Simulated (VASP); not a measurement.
# Sr3Cr2O8: magnetic orders, part 3 of 3

Wanted: the lowest of several collinear orders of Sr3Cr2O8. The start is a cell from a database of measured crystal structures.

VASP 6.6.1, plane waves and PAW; the level of theory is named at each step.

Still holding for the runs below: The magnetic state follows from one typed start and may not be the lowest.

So far. Step 2 (Magnetic order, start order ferro): The largest moment at the end is 1.22 μB, and the moments of the cell sum to 2.00 μB.

### Step 3. Magnetic order, start order antiferro (continued)

Level of this step: PBE, DFT+U (Cr d 3.5 eV), spin-polarised, from moments of both signs; plane waves and PAW (Sr_sv, Cr_pv, O) (VASP).

OUTCAR, selected parts (step 3):

```text
The static configuration has the point symmetry D_3d.

 Found     32 irreducible k-points:

   NELECT =     102.0000    total number of electrons

atom =   4  type =  2  l = 2

 onsite density matrix

spin component  1

  0.5754  0.0000  0.0000 -0.1300  0.0000
  0.0000  0.5870  0.0000  0.0000 -0.1300
  0.0000  0.0000  0.4689 -0.0000 -0.0000
 -0.1300  0.0000 -0.0000  0.5870 -0.0000
  0.0000 -0.1300 -0.0000 -0.0000  0.5754

spin component  2

  0.3045 -0.0000 -0.0000  0.0940  0.0000
 -0.0000  0.2902 -0.0000 -0.0000  0.0940
 -0.0000 -0.0000  0.4155 -0.0000 -0.0000
  0.0940 -0.0000 -0.0000  0.2902  0.0000
  0.0000  0.0940 -0.0000  0.0000  0.3045

 occupancies and eigenvectors

  o =  0.2030  v =  0.0000  0.0000  0.0000  0.0000  0.0000  0.0000 -0.7334  0.0000 -0.0000  0.6798      0.0000  0.0000  0.0000  0.0000  0.0000  0.0000  0.0000  0.0000  0.0000  0.0000
  o =  0.2030  v =  0.0000  0.0000  0.0000  0.0000  0.0000  0.6798  0.0000  0.0000 -0.7334 -0.0000      0.0000  0.0000  0.0000  0.0000  0.0000  0.0000  0.0000  0.0000  0.0000  0.0000
  o =  0.3917  v =  0.0000  0.0000  0.0000  0.0000  0.0000  0.0000 -0.6798 -0.0000 -0.0000 -0.7334      0.0000  0.0000  0.0000  0.0000  0.0000  0.0000  0.0000  0.0000  0.0000  0.0000
  o =  0.3917  v =  0.0000  0.0000  0.0000  0.0000  0.0000 -0.7334  0.0000  0.0000 -0.6798 -0.0000      0.0000  0.0000  0.0000  0.0000  0.0000  0.0000  0.0000  0.0000  0.0000  0.0000
  o =  0.4155  v =  0.0000  0.0000  0.0000  0.0000  0.0000  0.0000 -0.0000  1.0000  0.0000 -0.0000      0.0000  0.0000  0.0000  0.0000  0.0000  0.0000  0.0000  0.0000  0.0000  0.0000
  o =  0.4510  v =  0.0000  0.6911  0.0000  0.0000  0.7227  0.0000  0.0000  0.0000  0.0000  0.0000      0.0000  0.0000  0.0000  0.0000  0.0000  0.0000  0.0000  0.0000  0.0000  0.0000
  o =  0.4510  v = -0.7227  0.0000  0.0000 -0.6911  0.0000  0.0000  0.0000  0.0000  0.0000  0.0000      0.0000  0.0000  0.0000  0.0000  0.0000  0.0000  0.0000  0.0000  0.0000  0.0000
  o =  0.4689  v =  0.0000  0.0000 -1.0000 -0.0000  0.0000  0.0000  0.0000  0.0000  0.0000  0.0000      0.0000  0.0000  0.0000  0.0000  0.0000  0.0000  0.0000  0.0000  0.0000  0.0000
  o =  0.7114  v =  0.0000 -0.7227 -0.0000 -0.0000  0.6911  0.0000  0.0000  0.0000  0.0000  0.0000      0.0000  0.0000  0.0000  0.0000  0.0000  0.0000  0.0000  0.0000  0.0000  0.0000
  o =  0.7114  v = -0.6911 -0.0000 -0.0000  0.7227 -0.0000  0.0000  0.0000  0.0000  0.0000  0.0000      0.0000  0.0000  0.0000  0.0000  0.0000  0.0000  0.0000  0.0000  0.0000  0.0000

atom =   5  type =  2  l = 2

 onsite density matrix

spin component  1

  0.3045 -0.0000 -0.0000  0.0940  0.0000
 -0.0000  0.2902 -0.0000  0.0000  0.0940
 -0.0000 -0.0000  0.4155 -0.0000 -0.0000
  0.0940  0.0000 -0.0000  0.2902  0.0000
  0.0000  0.0940 -0.0000  0.0000  0.3045

spin component  2

  0.5754  0.0000 -0.0000 -0.1300  0.0000
  0.0000  0.5870  0.0000 -0.0000 -0.1300
 -0.0000  0.0000  0.4689 -0.0000 -0.0000
 -0.1300 -0.0000 -0.0000  0.5870  0.0000
  0.0000 -0.1300 -0.0000  0.0000  0.5754

 occupancies and eigenvectors

  o =  0.2030  v =  0.0000  0.7334 -0.0000  0.0000 -0.6798  0.0000  0.0000  0.0000  0.0000  0.0000      0.0000  0.0000  0.0000  0.0000  0.0000  0.0000  0.0000  0.0000  0.0000  0.0000
  o =  0.2030  v =  0.6798  0.0000  0.0000 -0.7334 -0.0000  0.0000  0.0000  0.0000  0.0000  0.0000      0.0000  0.0000  0.0000  0.0000  0.0000  0.0000  0.0000  0.0000  0.0000  0.0000
  o =  0.3917  v =  0.0000 -0.6798 -0.0000 -0.0000 -0.7334  0.0000  0.0000  0.0000  0.0000  0.0000      0.0000  0.0000  0.0000  0.0000  0.0000  0.0000  0.0000  0.0000  0.0000  0.0000
  o =  0.3917  v = -0.7334  0.0000  0.0000 -0.6798 -0.0000  0.0000  0.0000  0.0000  0.0000  0.0000      0.0000  0.0000  0.0000  0.0000  0.0000  0.0000  0.0000  0.0000  0.0000  0.0000
  o =  0.4155  v =  0.0000 -0.0000  1.0000  0.0000 -0.0000  0.0000  0.0000  0.0000  0.0000  0.0000      0.0000  0.0000  0.0000  0.0000  0.0000  0.0000  0.0000  0.0000  0.0000  0.0000
  o =  0.4510  v =  0.0000  0.0000  0.0000  0.0000  0.0000  0.0000  0.6911  0.0000  0.0000  0.7227      0.0000  0.0000  0.0000  0.0000  0.0000  0.0000  0.0000  0.0000  0.0000  0.0000
  o =  0.4510  v =  0.0000  0.0000  0.0000  0.0000  0.0000 -0.7227  0.0000 -0.0000 -0.6911  0.0000      0.0000  0.0000  0.0000  0.0000  0.0000  0.0000  0.0000  0.0000  0.0000  0.0000
  o =  0.4689  v =  0.0000  0.0000  0.0000  0.0000  0.0000  0.0000 -0.0000  1.0000 -0.0000 -0.0000      0.0000  0.0000  0.0000  0.0000  0.0000  0.0000  0.0000  0.0000  0.0000  0.0000
  o =  0.7114  v =  0.0000  0.0000  0.0000  0.0000  0.0000  0.0000  0.7227  0.0000  0.0000 -0.6911      0.0000  0.0000  0.0000  0.0000  0.0000  0.0000  0.0000  0.0000  0.0000  0.0000
  o =  0.7114  v =  0.0000  0.0000  0.0000  0.0000  0.0000 -0.6911 -0.0000  0.0000  0.7227 -0.0000      0.0000  0.0000  0.0000  0.0000  0.0000  0.0000  0.0000  0.0000  0.0000  0.0000

 E-fermi :   3.5318

 spin component 1
 k-point     1 :       0.0000    0.0000    0.0000
  band No.  band energies     occupation
    ...
     48       1.2242      1.00000
     49       1.5131      1.00000
     50       1.7989      1.00000
     51       3.4628      0.66603
     52       3.4628      0.66603
     53       5.8132      0.00000
     54       5.8455      0.00000
     55       5.8455      0.00000
     56       6.0902      0.00000
     57       6.0902      0.00000
    ...

 k-point     2 :       0.1667   -0.0000    0.0000
  band No.  band energies     occupation
    ...
     47       1.2519      1.00000
     48       1.3169      1.00000
     49       1.3521      1.00000
     50       1.6499      1.00000
     51       3.4432      0.70804
     52       3.5540      0.44484
     53       5.7827      0.00000
     54       5.8247      0.00000
     55       5.8937      0.00000
     56       5.9652      0.00000
    ...

 k-point     3 :       0.3333    0.0000    0.0000
  band No.  band energies     occupation
    ...
     47       1.2049      1.00000
     48       1.2350      1.00000
     49       1.3117      1.00000
     50       1.4207      1.00000
     51       3.4056      0.77936
     52       3.7020      0.15420
     53       5.5455      0.00000
     54       5.7980      0.00000
     55       5.8693      0.00000
     56       5.9043      0.00000
    ...

 k-point     4 :       0.5000    0.0000    0.0000
  band No.  band energies     occupation
    ...
     47       1.0653      1.00000
     48       1.1513      1.00000
     49       1.1956      1.00000
     50       1.4503      1.00000
     51       3.3887      0.80703
     52       3.7660      0.08769
     53       5.4124      0.00000
     54       5.8265      0.00000
     55       5.8360      0.00000
     56       5.8502      0.00000
    ...

  Total        0.2226319      0.2226319      5.9340674      0.0000000      0.0000000      0.0000000
  in kB        1.9752597      1.9752597     52.6488990      0.0000000      0.0000000      0.0000000
  external PRESSURE =      18.8664728 kB  Pullay stress =       0.0000000 kB

 POSITION                                       TOTAL-FORCE (eV/Angst)
 -----------------------------------------------------------------------------------
      0.00000      0.00000      0.00000         0.000000      0.000000     -0.000000
      0.00000      0.00000      4.10486         0.000000      0.000000     -0.061627
      0.00000      0.00000     16.11613         0.000000      0.000000      0.061627
      0.00000      0.00000      8.18950         0.000000      0.000000      2.278638
      0.00000      0.00000     12.03149         0.000000      0.000000     -2.278638
      0.00000      0.00000      6.53138         0.000000      0.000000     -1.088629
      0.00000      0.00000     13.68961         0.000000      0.000000      1.088629
      1.41275     -0.81565     11.39790        -0.664372      0.383575      0.507380
      0.00000      1.63130     11.39790         0.000000     -0.767150      0.507380
     -1.41275     -0.81565     11.39790         0.664372      0.383575      0.507380
     -1.41275      0.81565      8.82309         0.664372     -0.383575     -0.507380
      1.41275      0.81565      8.82309        -0.664372     -0.383575     -0.507380
      0.00000     -1.63130      8.82309         0.000000      0.767150     -0.507380
 -----------------------------------------------------------------------------------
    total drift:                                0.000000     -0.000000      0.000000

  FREE ENERGIE OF THE ION-ELECTRON SYSTEM (eV)
  ---------------------------------------------------
  free  energy   TOTEN  =       -88.1606266303 eV

  energy  without entropy=      -87.9457821716  energy(sigma->0) =      -88.05320440

 total charge
# of ion       s       p       d       tot
------------------------------------------
    1        1.996   5.785   0.177   7.958
    2        1.999   5.795   0.201   7.996
    3        1.999   5.795   0.201   7.996
    4        0.495   6.577   4.345  11.418
    5        0.495   6.577   4.345  11.418
    6        1.587   3.433   0.000   5.020
    7        1.587   3.433   0.000   5.020
    8        1.580   3.420   0.000   5.000
    9        1.580   3.420   0.000   5.000
   10        1.580   3.420   0.000   5.000
   11        1.580   3.420   0.000   5.000
   12        1.580   3.420   0.000   5.000
   13        1.580   3.420   0.000   5.000
--------------------------------------------------
tot         19.638  57.916   9.271  86.825

 magnetization (x)
# of ion       s       p       d       tot
------------------------------------------
    1        0.000   0.000   0.000   0.000
    2       -0.001   0.000   0.001   0.001
    3        0.001  -0.000  -0.001  -0.001
    4        0.009   0.008   1.188   1.205
    5       -0.009  -0.008  -1.188  -1.205
    6       -0.001  -0.050   0.000  -0.051
    7        0.001   0.050   0.000   0.051
    8        0.001   0.051   0.000   0.052
    9        0.001   0.051   0.000   0.052
   10        0.001   0.051   0.000   0.052
   11       -0.001  -0.051   0.000  -0.052
   12       -0.001  -0.051   0.000  -0.052
   13       -0.001  -0.051   0.000  -0.052
--------------------------------------------------
tot          0.000   0.000   0.000   0.000

[... 8 parts as in an earlier step ...]

[... 4 further parts left out ...]
```

This step gave:

```yaml
electronic_cycles: 20
free_energy_toten: -88.1606 eV
energy_at_zero_smearing: -88.0532 eV
```

Spin moment in the PAW sphere by atom:

```csv
atom,spin moment in the PAW sphere (μB)
Sr1,0.00
Sr2,0.00
Sr3,0.00
Cr4,1.21
Cr5,-1.21
O6,-0.05
O7,0.05
O8,0.05
O9,0.05
O10,0.05
O11,-0.05
O12,-0.05
O13,-0.05
```

Force by atom:

```csv
atom,x (eV/Å),y (eV/Å),z (eV/Å),size
Sr1,0.00,0.00,0.00,0.00
Sr2,0.00,0.00,-0.06,0.06
Sr3,0.00,0.00,0.06,0.06
Cr4,0.00,0.00,2.28,2.28
Cr5,0.00,0.00,-2.28,2.28
O6,0.00,0.00,-1.09,1.09
O7,0.00,0.00,1.09,1.09
O8,-0.66,0.38,0.51,0.92
O9,0.00,-0.77,0.51,0.92
O10,0.66,0.38,0.51,0.92
O11,0.66,-0.38,-0.51,0.92
O12,-0.66,-0.38,-0.51,0.92
O13,0.00,0.77,-0.51,0.92
```

Spin density in the ac plane of the conventional cell at fractional y = 0.000, with atoms of Sr and Cr and O within 0.2 Å of it.

Ten even steps from '0' (-1.2 e/Å³) to '9' (1.0 e/Å³), each cell a mean:
```
555555555555555
555555555555555
555555555555555
555555555555555
555555555555555
555555555555555
555555555555555
555555555555555
555555555555555
025555555555540
445555555555554
555555555555555
555555555555555
765555555555567
975555555555569
555555555555555
555555555555555
555555555555555
555555555555555
555555555555555
555555555555555
555555555555555
555555555555555
555555555555555
```
Columns run along a (5.6 Å), rows up along c (20.2 Å), edges of the conventional cell, whose origin can differ from the input's. Atoms in or near the plane, at fractional coordinates: Sr at (0.00, 0.00), Sr at (0.00, 0.20), Sr at (0.00, 0.80), Cr at (0.00, 0.41), Cr at (0.00, 0.60), O at (0.00, 0.32), O at (0.00, 0.68), O at (0.50, 0.23), O at (0.50, 0.77).

Valence density in the ac plane of the conventional cell at fractional y = 0.000, with atoms of Sr and Cr and O within 0.2 Å of it. It is the smooth field of the valence electrons, not physical close to the nuclei.

Values in units of 1e0 e/Å³, 24 rows by 15 columns, each cell a mean:
```
2.3 1.7 0.7 0.1 0.0 0.0 0.0 0.0 0.0 0.0 0.0 0.1 0.4 1.2 2.1
0.2 0.2 0.2 0.2 0.2 0.1 0.1 0.1 0.1 0.1 0.2 0.2 0.2 0.2 0.2
0.1 0.1 0.3 0.6 0.5 0.3 0.1 0.1 0.1 0.2 0.4 0.6 0.4 0.2 0.1
0.6 0.4 0.2 0.2 0.1 0.1 0.1 0.1 0.1 0.1 0.1 0.2 0.2 0.3 0.5
3.0 2.3 0.9 0.2 0.1 0.2 0.7 1.3 1.0 0.4 0.1 0.1 0.5 1.7 2.8
2.0 1.4 0.5 0.1 0.2 0.7 2.9 6.2 4.6 1.3 0.3 0.1 0.3 1.0 1.8
0.6 0.4 0.1 0.1 0.1 0.2 0.4 0.8 0.6 0.3 0.1 0.1 0.1 0.2 0.5
6.0 2.7 0.6 0.1 0.0 0.0 0.1 0.1 0.1 0.0 0.0 0.1 0.3 1.4 4.7
2.6 1.3 0.4 0.1 0.0 0.0 0.0 0.0 0.0 0.0 0.0 0.1 0.2 0.7 2.1
9.5 4.8 0.9 0.3 0.2 0.1 0.1 0.0 0.1 0.1 0.2 0.3 0.4 2.5 8.0
2.5 1.2 0.5 0.6 0.5 0.3 0.1 0.1 0.1 0.2 0.4 0.6 0.5 0.7 2.0
0.1 0.1 0.1 0.1 0.1 0.1 0.1 0.0 0.1 0.1 0.1 0.1 0.1 0.1 0.1
0.1 0.1 0.1 0.2 0.2 0.1 0.1 0.1 0.1 0.1 0.2 0.2 0.2 0.1 0.1
4.4 2.1 0.7 0.6 0.5 0.3 0.1 0.1 0.1 0.2 0.4 0.6 0.6 1.2 3.6
8.2 4.1 0.7 0.2 0.2 0.1 0.1 0.0 0.0 0.1 0.1 0.2 0.4 2.1 6.8
3.3 1.6 0.4 0.1 0.0 0.0 0.0 0.0 0.0 0.0 0.0 0.1 0.2 0.9 2.6
5.0 2.3 0.5 0.1 0.0 0.0 0.1 0.1 0.1 0.1 0.0 0.1 0.2 1.2 4.0
0.5 0.3 0.1 0.1 0.1 0.3 0.8 1.6 1.2 0.4 0.1 0.1 0.1 0.2 0.4
2.5 1.8 0.7 0.2 0.2 0.6 2.9 6.1 4.6 1.3 0.3 0.1 0.4 1.3 2.3
2.6 1.9 0.8 0.2 0.1 0.1 0.4 0.6 0.5 0.2 0.1 0.1 0.4 1.4 2.4
0.3 0.2 0.2 0.2 0.2 0.1 0.1 0.1 0.1 0.1 0.2 0.2 0.2 0.2 0.3
0.1 0.1 0.3 0.6 0.6 0.3 0.1 0.1 0.1 0.2 0.4 0.6 0.4 0.2 0.1
0.4 0.3 0.2 0.2 0.2 0.1 0.1 0.1 0.1 0.1 0.1 0.2 0.2 0.2 0.3
2.8 2.1 0.8 0.2 0.0 0.0 0.0 0.0 0.0 0.0 0.0 0.1 0.4 1.5 2.6
```
Columns run along a (5.6 Å), rows up along c (20.2 Å), edges of the conventional cell, whose origin can differ from the input's. Atoms in or near the plane, at fractional coordinates: Sr at (0.00, 0.00), Sr at (0.00, 0.20), Sr at (0.00, 0.80), Cr at (0.00, 0.41), Cr at (0.00, 0.60), O at (0.00, 0.32), O at (0.00, 0.68), O at (0.50, 0.23), O at (0.50, 0.77).

The largest moment at the end is 1.21 μB, and the moments of the cell sum to 0.00 μB.

### Step 4. Summary

This step: collinear magnetic orders, PBE, DFT+U (Cr d 3.5 eV); plane waves and PAW (VASP 6.6.1).

No new run; the numbers come from the runs before.

This step gave:

| Item | Value |
| --- | --- |
| mean moment in the lowest run | 1.223 μB |

Orders, by row:

```csv
order,signs,energy above the lowest (meV/magnetic atom),total moment (μB),mean moment on carriers (μB),gap on the mesh (eV),"signs at the end, of the atoms given a moment"
ferro,++,0,2,1.223,0,++
antiferro,+-,28.56,0,1.205,0,+-
```

### Step 5. What came out

| Quantity | Value |
| --- | --- |
| lowest order | fm |
| mean moment in the lowest run | 1.22 μB |

In words: The lowest run started as ferro and holds 1.22 μB on average over the atoms that were given a moment; the next state, from antiferro, lies 28.6 meV a magnetic atom higher. It ends with the signs ++ and a net moment of 2.00 μB a cell: all moments parallel. Only these collinear orders were tried, and their comparison leaves spin-orbit coupling out.

Measured cost of this study's runs, whether or not they are used above (VASP, SCF, PBE+U, spin-polarised, Sr3Cr2O8, 13 atoms, k-mesh 6×6×6, cutoff 480 eV): 2 runs, 4.1 to 5.1 min each, on 4 MPI ranks of AMD EPYC 7R43 (Zen 3), shared host.

[Lines on the potential files, build, host, timing and source positions are cut from VASP's logs without a mark.]

[Logs are printed without paths, hosts, clocks, repeated set-up lines and the standing remarks that a program may print on its own settings, such as how far it seeks lower states.]

[Hosts, paths, dates, database ids (printed as entryN), source tags and the programs' standing remarks are cut or masked in the printed files.]

[Runs that stopped without an error message from VASP are left out.]

[In band tables of VASP the shares of atoms and orbitals are scaled to a sum of 1 inside the atoms' spheres.]
